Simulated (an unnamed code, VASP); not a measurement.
# Cross-check of CdHg between VASP and the unnamed code, part 2 of 2

Aim: how closely do two programs agree when they are given the same cell, functional and k mesh? The cell is invented: As first built, before any earlier steps moved the atoms: it takes the Hg structure with some of its atoms replaced by other elements, volume scaled by an estimate. It may not be a known or stable phase. The cell comes out of the VASP series on this material, whose earlier steps may have relaxed, scaled or displaced it; both programs get it as it stands.

VASP 6.6.1 and the unnamed code.

So far: Set-up; VASP: band structure, PBE with D3(BJ); the unnamed code: band structure, PBE with D3(BJ); Differences.

## Step 5: VASP: band structure, PBE with D3(BJ), spin-orbit coupling

Level of this step: PBE with D3(BJ), spin-orbit coupling; plane waves and PAW (Hg, Cd); invented cell (VASP).

The same path points are solved in both programs, so levels can be compared one by one.

Contents of INCAR:

```
SYSTEM = CdHg
PREC = Accurate
ENCUT = 400
EDIFF = 1E-06
NELM = 100
ISMEAR = 1
SIGMA = 0.2
LREAL = .FALSE.
ALGO = Normal
GGA = PE
IVDW = 12
LNONCOLLINEAR = .TRUE.
MAGMOM = 0 0 0 0 0 0
NBANDS = 36
GGA_COMPAT = .FALSE.
LASPH = .TRUE.
LSORBIT = .TRUE.
LORBIT = 11
LWAVE = .FALSE.
LCHARG = .FALSE.
```

Contents of POSCAR:

```
CdHg
1.0
    1.6918215159      0.9767734749      4.5767324631
   -1.6918215159      0.9767734749      4.5767324631
    0.0000000000     -1.9535469497      4.5767324631
Hg Cd
1 1
Direct
    0.0000000000      0.0000000000      0.0000000000
    0.5000000000      0.5000000000      0.5000000000
```

Contents of KPOINTS:

```
Automatic mesh
0
Gamma
8 8 8
0 0 0
```

Contents of KPOINTS_OPT:

```
Line mode
16
Line-mode
Reciprocal
  0.00000000   0.00000000   0.00000000 GAMMA
  0.50000000   0.00000000   0.00000000 L

  0.50000000   0.00000000   0.00000000 L
  0.50000000   0.19703252  -0.19703252 B1

  0.80296748   0.50000000   0.19703252 B
  0.50000000   0.50000000   0.50000000 Z

  0.50000000   0.50000000   0.50000000 Z
  0.00000000   0.00000000   0.00000000 GAMMA

  0.00000000   0.00000000   0.00000000 GAMMA
  0.34851626   0.00000000  -0.34851626 X

  0.65148374   0.34851626   0.00000000 Q
  0.50000000   0.50000000   0.00000000 F

  0.50000000   0.50000000   0.00000000 F
  0.65148374   0.65148374   0.19703252 P1

  0.65148374   0.65148374   0.19703252 P1
  0.50000000   0.50000000   0.50000000 Z

  0.50000000   0.00000000   0.00000000 L
  0.80296748   0.34851626   0.34851626 P
```

Potentials, in the order of the species: Hg and Cd (PBE family, release 64).

Started as:

```sh
> mpirun -np 1 vasp_ncl
```

Numbers of over 12 decimals in the logs are rounded to 6 here.

The program printed:

```text
[... set-up lines as in an earlier step ...]
 entering main loop
       N       E                     dE             d eps       ncg     rms          rms(c)
DAV:   1     0.177149195452E+03    0.17715E+03   -0.10652E+04  4712   0.108E+03
DAV:   2     0.402447244382E+01   -0.17312E+03   -0.16281E+03  4920   0.332E+02
DAV:   3    -0.126045842079E+01   -0.52849E+01   -0.52501E+01  5368   0.658E+01
DAV:   4    -0.127439848239E+01   -0.13940E-01   -0.13933E-01  5160   0.326E+00
[...]
DAV:  10    -0.117659932917E+01   -0.31337E-04   -0.11654E-05  5092   0.343E-02    0.358E-02
DAV:  11    -0.117662452870E+01   -0.25200E-04   -0.18518E-05  5072   0.409E-02    0.615E-03
DAV:  12    -0.117662488261E+01   -0.35391E-06   -0.53807E-07  3632   0.837E-03
   1 F= -.20604489E+01 E0= -.20590685E+01  d E =-.414112E-02  mag=     0.0000    -0.0000    -0.0000
 Start KPOINTS_OPT (optional k-point list driver)
k-point batch [1-65\144]
       N       E                     dE             ncg
DAV:   1     0.474463263855E+04   -0.23074E+05     4704
DAV:   2    -0.668875927072E+04   -0.11433E+05     4904
DAV:   3    -0.701560501444E+04   -0.32685E+03     5560
DAV:   4    -0.701645809667E+04   -0.85308E+00     5192
DAV:   5    -0.701646051123E+04   -0.24146E-02     5220
DAV:   6    -0.701646052553E+04   -0.14308E-04     5268
DAV:   7    -0.701646052564E+04   -0.10807E-06     3512
[...]
k-point batch [131-144\144]
       N       E                     dE             ncg
DAV:   1     0.363759250088E+05   -0.92615E+04     1008
DAV:   2     0.340456018867E+05   -0.23303E+04     1064
DAV:   3     0.339724094619E+05   -0.73192E+02     1192
DAV:   4     0.339722379289E+05   -0.17153E+00     1072
DAV:   5     0.339722374282E+05   -0.50071E-03     1092
DAV:   6     0.339722374253E+05   -0.29076E-05     1120
DAV:   7     0.339722374253E+05   -0.20445E-07      732
```

From OUTCAR (step 5):

```text
 Edisp (eV)   -0.88382

  Total      -0.28833    -0.28833     0.08110     0.00000     0.00000     0.00000
  in kB     -10.17997   -10.17997     2.86342     0.00000     0.00000     0.00000
  external pressure =       -5.83 kB  Pullay stress =        0.00 kB

 POSITION                                       TOTAL-FORCE (eV/Angst)
 -----------------------------------------------------------------------------------
      0.00000      0.00000      0.00000         0.000000      0.000000     -0.000000
      0.00000      0.00000      6.86510         0.000000     -0.000000      0.000000
 -----------------------------------------------------------------------------------
    total drift:                               -0.000000     -0.000000     -0.000000

  FREE ENERGIE OF THE ION-ELECTRON SYSTEM (eV)
  ---------------------------------------------------
  free  energy   TOTEN  =        -2.0604488511 eV

  energy  without entropy=       -2.0563077339  energy(sigma->0) =       -2.05906848

 magnetization (x)
# of ion       s       p       d       tot
------------------------------------------
    1       -0.000   0.000   0.000  -0.000
    2       -0.000   0.000  -0.000  -0.000
--------------------------------------------------
tot         -0.000   0.000  -0.000  -0.000

 magnetization (y)
# of ion       s       p       d       tot
------------------------------------------
    1        0.000   0.000   0.000   0.000
    2        0.000   0.000   0.000   0.000
--------------------------------------------------
tot          0.000   0.000   0.000   0.000

 magnetization (z)
# of ion       s       p       d       tot
------------------------------------------
    1        0.000   0.000   0.000   0.000
    2        0.000   0.000   0.000   0.000
--------------------------------------------------
tot          0.000   0.000   0.000   0.000

[... 1 part as in an earlier step ...]

[... 2 further parts left out ...]
[key lines of the parts left out:]
E-fermi :   2.8457
```

The run ends at a pressure of -0.58 GPa.

## Step 6: unnamed code: band structure, PBE with D3(BJ), spin-orbit coupling

The same cell, functional, mesh and smearing now go to the unnamed code, which takes its cutoff from its data sets.

The cell comes out of the VASP series on this material, whose earlier steps may have relaxed, scaled or displaced it; both programs get it as it stands.

Contents of input.yaml:

```yaml
crystal:
  lattice:
    - [1.6918215159, 0.9767734749, 4.5767324631]
    - [-1.6918215159, 0.9767734749, 4.5767324631]
    - [0.0, -1.9535469497, 4.5767324631]
  atoms:
    - { symbol: Hg, position: [0.0, 0.0, 0.0] }
    - { symbol: Cd, position: [0.5, 0.5, 0.5] }
hamiltonian:
  xc: pbe
  pseudopotentials: { kind: paw_fr }
  dispersion: d3bj
magnetization:
  noncollinear: true
  spin_orbit: true
kpoints:
  mp_grid: { grid: [8, 8, 8] }
  band_path:
    path:
      - [0.0, 0.0, 0.0]
      - [0.13333, 0.0, 0.0]
      - [0.3, 0.0, 0.0]
      - [0.46667, 0.0, 0.0]
      - [0.5, 0.03941, -0.03941]
      - [0.5, 0.10508, -0.10508]
      - [0.5, 0.17076, -0.17076]
      - [0.76257, 0.5, 0.23743]
      - [0.66158, 0.5, 0.33842]
      - [0.56059, 0.5, 0.43941]
      - [0.46667, 0.46667, 0.46667]
      - [0.3, 0.3, 0.3]
      - [0.13333, 0.13333, 0.13333]
      - [0.0, 0.0, 0.0]
      - [0.11617, 0.0, -0.11617]
      - [0.20911, 0.0, -0.20911]
      - [0.32528, 0.0, -0.32528]
      - [0.62119, 0.37881, 0.0]
      - [0.57069, 0.42931, 0.0]
      - [0.5202, 0.4798, 0.0]
      - [0.5202, 0.5202, 0.02627]
      - [0.57069, 0.57069, 0.09195]
      - [0.62119, 0.62119, 0.15763]
      - [0.64138, 0.64138, 0.21723]
      - [0.59089, 0.59089, 0.31822]
      - [0.5404, 0.5404, 0.41921]
      - [0.5, 0.0, 0.0]
      - [0.60099, 0.11617, 0.11617]
      - [0.70198, 0.23234, 0.23234]
      - [0.80297, 0.34852, 0.34852]
    npoints: 1
scf:
  occupations: { method: methfessel_paxton, width: 0.2 }
  n_extra_bands: 14
output:
  forces: true
  stress: true
  eigenvalues: true
  write_density: true
  write_potential: true
  elf: true
  volumetric_format: npy
```

Started as:

```sh
> dft run input.yaml --threads 2 --pin off --max-ram 4608MiB --backend cpu --events-out ev --progress --plain --runs-dir out
```

The program printed:

```text
[...]
non-collinear run that drives no moment, with spin-orbit: no starting moment large enough to seed its density (crystal.atoms[].spin), no starting occupations that ask for one, no magnetisation constraint and no magnetic field, so the semilocal B_xc is pinned to zero
Crystal: 2 atoms, lattice volume = 45.379 Å³
[...]
k-point 1: bands = [... 36 lower, 8.7195, 8.7195, 14.0792, 14.0792, 16.1483, 16.1483, 21.9583, 21.9583, ... 10 higher]
  k-point 2: bands = [... 36 lower, 8.6935, 8.6935, 14.5750, 14.5750, 17.4339, 17.4339, 18.5448, 18.5448, ... 10 higher]
  k-point 64: bands = [... 36 lower, 8.5064, 8.5064, 8.6038, 8.6038, 24.0267, 24.0267, 24.7882, 24.7882, ... 10 higher]
[key lines of the parts left out:]
SCF converged after 9 iterations
Magnetization: |M| = 0.0000 μB,  M = (+0.0000, +0.0000, +0.0000) μB
Free energy (F): -22112.080396 eV
Fermi energy:    14.712315 eV
P = ⅓ Tr σ = -0.7411 GPa (-7.411 kbar)
```

Run time: 21 s. Hardware: 2 threads of Arm Neoverse V2, shared host; peak memory 0.58 GiB.

## Step 7: Comparison

What differs besides the data sets and the points named for the pairs above, as far as they apply: spin-orbit coupling enters by fully relativistic files in the unnamed code and inside the spheres in VASP; the data sets hold 40 valence electrons in the unnamed code (fully relativistic PAW (standard-fr) files) and 24 in VASP. Total energies have different zeros and are not compared.

Compared:

```csv
quantity,unnamed code,VASP,difference
pressure (GPa),-0.74,-0.58,-0.16
```

Levels from 3 eV below to 2 eV above the Fermi level differ by 19 meV r.m.s. and 39 meV at most; each VASP level is matched to the nearest of the unnamed code, which flatters the figure a little. The unnamed code's pressure holds a Pulay correction of 0.06 GPa; VASP's holds none.

## Step 8: Results

| Property | Result |
| --- | --- |
| r.m.s. difference of levels near the Fermi level (band structure, PBE with D3(BJ)) | 6.5 meV |
| r.m.s. difference of levels near the Fermi level (band structure, PBE with D3(BJ), spin-orbit coupling) | 19 meV |

In words: The r.m.s. difference of levels near the Fermi level is 19 meV (band structure, PBE with D3(BJ), spin-orbit coupling), within the 80 meV picked in this series as the mark of a large difference. How closely two codes agree says nothing of how well the functional describes the real material.

[Lines on the potential files, build, host, timing and source positions are cut from VASP's logs without a mark.]

[Logs are printed without paths, hosts, clocks, repeated set-up lines and the standing remarks that a program may print on its own settings, such as how far it seeks lower states.]

[Hosts, paths, dates, database ids (printed as entryN), source tags and the programs' standing remarks are cut or masked in the printed files.]
